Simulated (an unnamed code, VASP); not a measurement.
## Cross-check of ZnBr2 between VASP and the unnamed code

Wanted: the spread between two codes on one cell, functional and k mesh. The cell is taken from a series of VASP runs on this material, whose earlier steps may have relaxed, scaled or displaced it; both programs get it as it stands. Other levels of theory on this material are compared in a session of their own.

Program: the unnamed code. Level of theory: plane waves, with VASP 6.6.1 beside it; band structure at PBEsol, spin-orbit coupling. Results are calculated unless marked as measured.

### Step 1. The structure

It takes space group C2/m (No. 12, monoclinic). The conventional cell has a = 6.321 Å, b = 4.281 Å, c = 7.066 Å, α = 90.00°, β = 100.11°, γ = 90.00°. Nearest to Zn lie 6 Br at 2.42 to 2.83 Å. Nearest to Br lie 3 Zn at 2.42 to 2.83 Å. Farther neighbours and most contacts between anions are not listed.

### Step 2. VASP: band structure, PBEsol, spin-orbit coupling

The same path points are solved in both programs, so levels can be compared one by one.

Lines of VASP's logs that name or quote its potential files are left out.

The input, INCAR:

```
SYSTEM = ZnBr2
PREC = Accurate
ENCUT = 400
EDIFF = 1E-06
NELM = 100
ISMEAR = 0
SIGMA = 0.02
LREAL = .FALSE.
ALGO = Normal
GGA = PS
LNONCOLLINEAR = .TRUE.
MAGMOM = 0 0 0 0 0 0 0 0 0
NBANDS = 38
GGA_COMPAT = .FALSE.
LASPH = .TRUE.
LSORBIT = .TRUE.
LORBIT = 11
LWAVE = .FALSE.
LCHARG = .FALSE.
KPAR = 4
ISIF = 2
```

The input, POSCAR:

```
ZnBr2
1.0
    3.1604700000     -2.1405320000      0.0000000000
    3.1604700000      2.1405320000      0.0000000000
   -1.2406700000      0.0000000000      6.9558430000
Zn Br
1 2
Direct
    0.0000000000      0.0000000000      0.0000000000
    0.2703384834      0.2703384834      0.7969717345
    0.7296615166      0.7296615166      0.2030282655
```

The input, KPOINTS:

```
Automatic mesh
0
Gamma
8 8 4
0 0 0
```

The input, KPOINTS_OPT:

```
Line mode
16
Line-mode
Reciprocal
  0.00000000   0.00000000   0.00000000 GAMMA
 -0.50000000  -0.50000000   0.00000000 Y

 -0.50000000  -0.50000000   0.00000000 Y
 -0.52461403  -0.52461403   0.31338310 F

 -0.52461403  -0.52461403   0.31338310 F
 -0.50000000  -0.50000000   0.50000000 L

 -0.50000000  -0.50000000   0.50000000 L
 -0.65026107  -0.34973893   0.50000000 I

 -0.34973893   0.34973893   0.50000000 I1
  0.00000000   0.00000000   0.50000000 Z

  0.00000000   0.00000000   0.50000000 Z
 -0.47538597  -0.47538597   0.68661690 F1

 -0.50000000  -0.50000000   0.00000000 Y
 -0.63167368  -0.36832632   0.00000000 X1

 -0.36832632   0.36832632   0.00000000 X
  0.00000000   0.00000000   0.00000000 GAMMA

  0.00000000   0.00000000   0.00000000 GAMMA
 -0.50000000   0.00000000   0.00000000 N

 -0.50000000   0.00000000   0.50000000 M
  0.00000000   0.00000000   0.00000000 GAMMA
```

Potentials, in the order of the species: Zn and Br (PBE family, release 64).

Started as:

```bash
mpirun -np 4 vasp_ncl
```

Numbers of over 12 decimals in the logs are rounded to 6 here.

What it wrote:

```text
[banner, memory and clock lines left out]
running    4 mpi-ranks, on    1 nodes
 distrk:  each k-point on    1 cores,    4 groups
 distr:  one band on    1 cores,    1 groups

 POSCAR found type information on POSCAR ZnBr
 POSCAR found :  2 types and       3 ions
|                                                                             |
|               ----> ADVICE to this user running VASP <----                  |
|                                                                             |
|     You enforced a specific xc type in the INCAR file but a different       |
|     [... a line on the potential file left out ...]
|     I HOPE YOU KNOW WHAT YOU ARE DOING!                                     |
|                                                                             |

 LDA part: xc-table for (Slater+PW92), standard interpolation
 POSCAR, INCAR and KPOINTS ok, starting setup
 FFT: planning ... GRIDC
 FFT: planning ... GRID_SOFT
 FFT: planning ... GRID
 WAVECAR not read
 entering main loop
       N       E                     dE             d eps       ncg     rms          rms(c)
DAV:   1     0.185721622870E+03    0.18572E+03   -0.97452E+03  5928   0.111E+03
DAV:   2     0.161798433419E+02   -0.16954E+03   -0.15993E+03  6550   0.277E+02
DAV:   3    -0.741167582946E+01   -0.23592E+02   -0.23382E+02  6788   0.110E+02
DAV:   4    -0.802883335609E+01   -0.61716E+00   -0.61558E+00  7134   0.198E+01
DAV:   5    -0.803482857940E+01   -0.59952E-02   -0.59939E-02  6968   0.182E+00    0.617E+00
DAV:   6    -0.764200465485E+01    0.39282E+00   -0.69251E-01  8224   0.332E+01    0.461E+00
DAV:   7    -0.761422798603E+01    0.27777E-01   -0.38538E-01  6808   0.449E+00    0.175E+00
DAV:   8    -0.761208933370E+01    0.21387E-02   -0.28992E-02  7452   0.247E+00    0.680E-01
DAV:   9    -0.761142034920E+01    0.66898E-03   -0.26337E-03  7756   0.810E-01    0.227E-01
DAV:  10    -0.761137650938E+01    0.43840E-04   -0.96342E-04  7820   0.562E-01    0.450E-02
DAV:  11    -0.761140759830E+01   -0.31089E-04   -0.36732E-04  7518   0.329E-01    0.330E-02
DAV:  12    -0.761142385339E+01   -0.16255E-04   -0.45944E-05  6454   0.558E-02    0.106E-02
DAV:  13    -0.761142448547E+01   -0.63208E-06   -0.31209E-06  7474   0.324E-02
   1 F= -.76114245E+01 E0= -.76114245E+01  d E =-.181727E-19  mag=     0.0000    -0.0000     0.0000
 Start KPOINTS_OPT (optional k-point list driver)
k-point batch [1-78\160]
       N       E                     dE             ncg
DAV:   1     0.226983356977E+04   -0.47199E+05     5928
DAV:   2    -0.106641729989E+05   -0.12934E+05     6422
DAV:   3    -0.124649426375E+05   -0.18008E+04     6794
DAV:   4    -0.125105175823E+05   -0.45575E+02     6838
DAV:   5    -0.125109496043E+05   -0.43202E+00     6968
DAV:   6    -0.125109563565E+05   -0.67522E-02     6932
DAV:   7    -0.125109565134E+05   -0.15693E-03     7008
DAV:   8    -0.125109565172E+05   -0.37771E-05     5144
DAV:   9    -0.125109565177E+05   -0.48872E-06     4216
[...]
k-point batch [157-160\160]
       N       E                     dE             ncg
DAV:   1     0.341489209723E+05    0.16370E+03      304
DAV:   2     0.334353268534E+05   -0.71359E+03      344
DAV:   3     0.333352692586E+05   -0.10006E+03      356
DAV:   4     0.333327337475E+05   -0.25355E+01      352
DAV:   5     0.333327079664E+05   -0.25781E-01      328
DAV:   6     0.333327074812E+05   -0.48521E-03      360
DAV:   7     0.333327074686E+05   -0.12579E-04      336
DAV:   8     0.333327074683E+05   -0.36067E-06      304
```

OUTCAR, selected parts (step 2):

```text
ion  position               nearest neighbor table
   1  0.000  0.000  0.000-   2 2.42   3 2.42   3 2.83   3 2.83   2 2.83   2 2.83
   2  0.270  0.270  0.797-   1 2.42   1 2.83   1 2.83
   3  0.730  0.730  0.203-   1 2.42   1 2.83   1 2.83

  LATTYP: Found a base centered monoclinic cell.
 ALAT       =     6.3209400000
 B/A-ratio  =     0.6772828092
 C/A-ratio  =     1.1178119037
 COS(beta)  =    -0.1755924679

 Subroutine GETGRP returns: Found  4 space group operations
 (whereof  4 operations were pure point group operations)

The static configuration has the point symmetry C_2h.

 Found     78 irreducible k-points:

   k-points           NKPTS =     78   k-points in BZ     NKDIM =     78   number of bands    NBANDS=     38

   dimension x,y,z NGX =    28 NGY =   28 NGZ =   48
   dimension x,y,z NGXF=    56 NGYF=   56 NGZF=   96

   ENCUT  =  400.0 eV  29.40 Ry    5.42 a.u.   6.22  6.22 11.52*2*pi/ulx,y,z

   NELECT =      26.0000    total number of electrons

 k-points in reciprocal lattice and weights: Automatic mesh
   0.00000000  0.00000000  0.00000000       0.004
   0.12500000  0.00000000  0.00000000       0.016
   0.25000000  0.00000000  0.00000000       0.016
   0.37500000  0.00000000  0.00000000       0.016
   0.50000000  0.00000000  0.00000000       0.008
   0.12500000  0.12500000  0.00000000       0.008
   0.25000000  0.12500000  0.00000000       0.016
   0.37500000  0.12500000  0.00000000       0.016
   0.50000000  0.12500000  0.00000000       0.016
[...]
-0.37500000  0.37500000  0.50000000       0.008
   0.50000000  0.50000000  0.50000000       0.004

 average (electrostatic) potential at core
       1 -38.8036       2 -65.3880       3 -65.3880

 E-fermi :  -1.0593

 k-point     1 :       0.0000    0.0000    0.0000
  band No.  band energies     occupation
    ...
     22      -1.5745      1.00000
     23      -1.3481      1.00000
     24      -1.3481      1.00000
     25      -1.2387      1.00000
     26      -1.2387      1.00000
     27       1.8458      0.00000
     28       1.8458      0.00000
     29       3.7219      0.00000
     30       3.7219      0.00000
     31       5.1683      0.00000
    ...

 k-point     2 :       0.1250    0.0000    0.0000
  band No.  band energies     occupation
    ...
     22      -1.7877      1.00000
     23      -1.4867      1.00000
     24      -1.4867      1.00000
     25      -1.2227      1.00000
     26      -1.2227      1.00000
     27       2.3354      0.00000
     28       2.3354      0.00000
     29       4.2224      0.00000
     30       4.2224      0.00000
     31       5.1400      0.00000
    ...

 k-point     3 :       0.2500    0.0000    0.0000
  band No.  band energies     occupation
    ...
     22      -2.0985      1.00000
     23      -1.5450      1.00000
     24      -1.5450      1.00000
     25      -1.2418      1.00000
     26      -1.2418      1.00000
     27       2.8842      0.00000
     28       2.8842      0.00000
     29       4.6835      0.00000
     30       4.6835      0.00000
     31       5.7000      0.00000
    ...

  Total       -0.9707842     -1.7928709     -0.1721381      0.0000000      0.0000000      0.0122811
  in kB      -16.5264712    -30.5215396     -2.9304509      0.0000000      0.0000000      0.2090707
  external PRESSURE =     -16.6594873 kB  Pullay stress =       0.0000000 kB

  energy-cutoff  :      400.00
  volume of cell :       94.11
      direct lattice vectors                 reciprocal lattice vectors
     3.160470000 -2.140532000  0.000000000     0.158204318 -0.233586791  0.028217910
     3.160470000  2.140532000  0.000000000     0.158204318  0.233586791  0.028217910
    -1.240670000  0.000000000  6.955843000     0.000000000  0.000000000  0.143764027

 POSITION                                       TOTAL-FORCE (eV/Angst)
 -----------------------------------------------------------------------------------
      0.00000      0.00000      0.00000        -0.000000      0.000000      0.000000
      0.72001      0.00000      5.54361        -0.005497      0.000000     -0.000914
      4.36026      0.00000      1.41223         0.005497      0.000000      0.000914
 -----------------------------------------------------------------------------------
    total drift:                               -0.000000      0.000000      0.000000

  FREE ENERGIE OF THE ION-ELECTRON SYSTEM (eV)
  ---------------------------------------------------
  free  energy   TOTEN  =        -7.6114244855 eV

  energy  without entropy=       -7.6114244855  energy(sigma->0) =       -7.61142449

 Spin-Orbit-Coupling matrix elements
 Ion:    1  E_soc:     -0.0077453
 Ion:    2  E_soc:     -0.0565508
 Ion:    3  E_soc:     -0.0565508

 total charge
# of ion       s       p       d       tot
------------------------------------------
    1        0.460   0.326   9.811  10.597
    2        1.608   3.210   0.017   4.834
    3        1.608   3.210   0.017   4.834
--------------------------------------------------
tot          3.676   6.745   9.844  20.266

 magnetization (x)
# of ion       s       p       d       tot
------------------------------------------
    1        0.000   0.000   0.000   0.000
    2        0.000   0.000   0.000   0.000
    3        0.000   0.000   0.000   0.000
--------------------------------------------------
tot          0.000   0.000   0.000   0.000

 magnetization (y)
# of ion       s       p       d       tot
------------------------------------------
    1        0.000  -0.000   0.000   0.000
    2       -0.000   0.000   0.000   0.000
    3       -0.000   0.000   0.000   0.000
--------------------------------------------------
tot         -0.000   0.000   0.000   0.000

 magnetization (z)
# of ion       s       p       d       tot
------------------------------------------
    1        0.000   0.000   0.000   0.000
    2        0.000   0.000   0.000   0.000
    3        0.000   0.000   0.000   0.000
--------------------------------------------------
tot          0.000   0.000   0.000   0.000

[... 3 further parts left out ...]
```

The run ends at a pressure of -1.67 GPa, with forces up to 0.0056 eV/Å.

(Continued in part 2 of 2.)

[Lines on the potential files, build, host, timing and source positions are cut from VASP's logs without a mark.]

[Logs are printed without paths, hosts, clocks, repeated set-up lines and the standing remarks that a program may print on its own settings, such as how far it seeks lower states.]

[Hosts, paths, dates, database ids (printed as entryN), source tags and the programs' standing remarks are cut or masked in the printed files.]
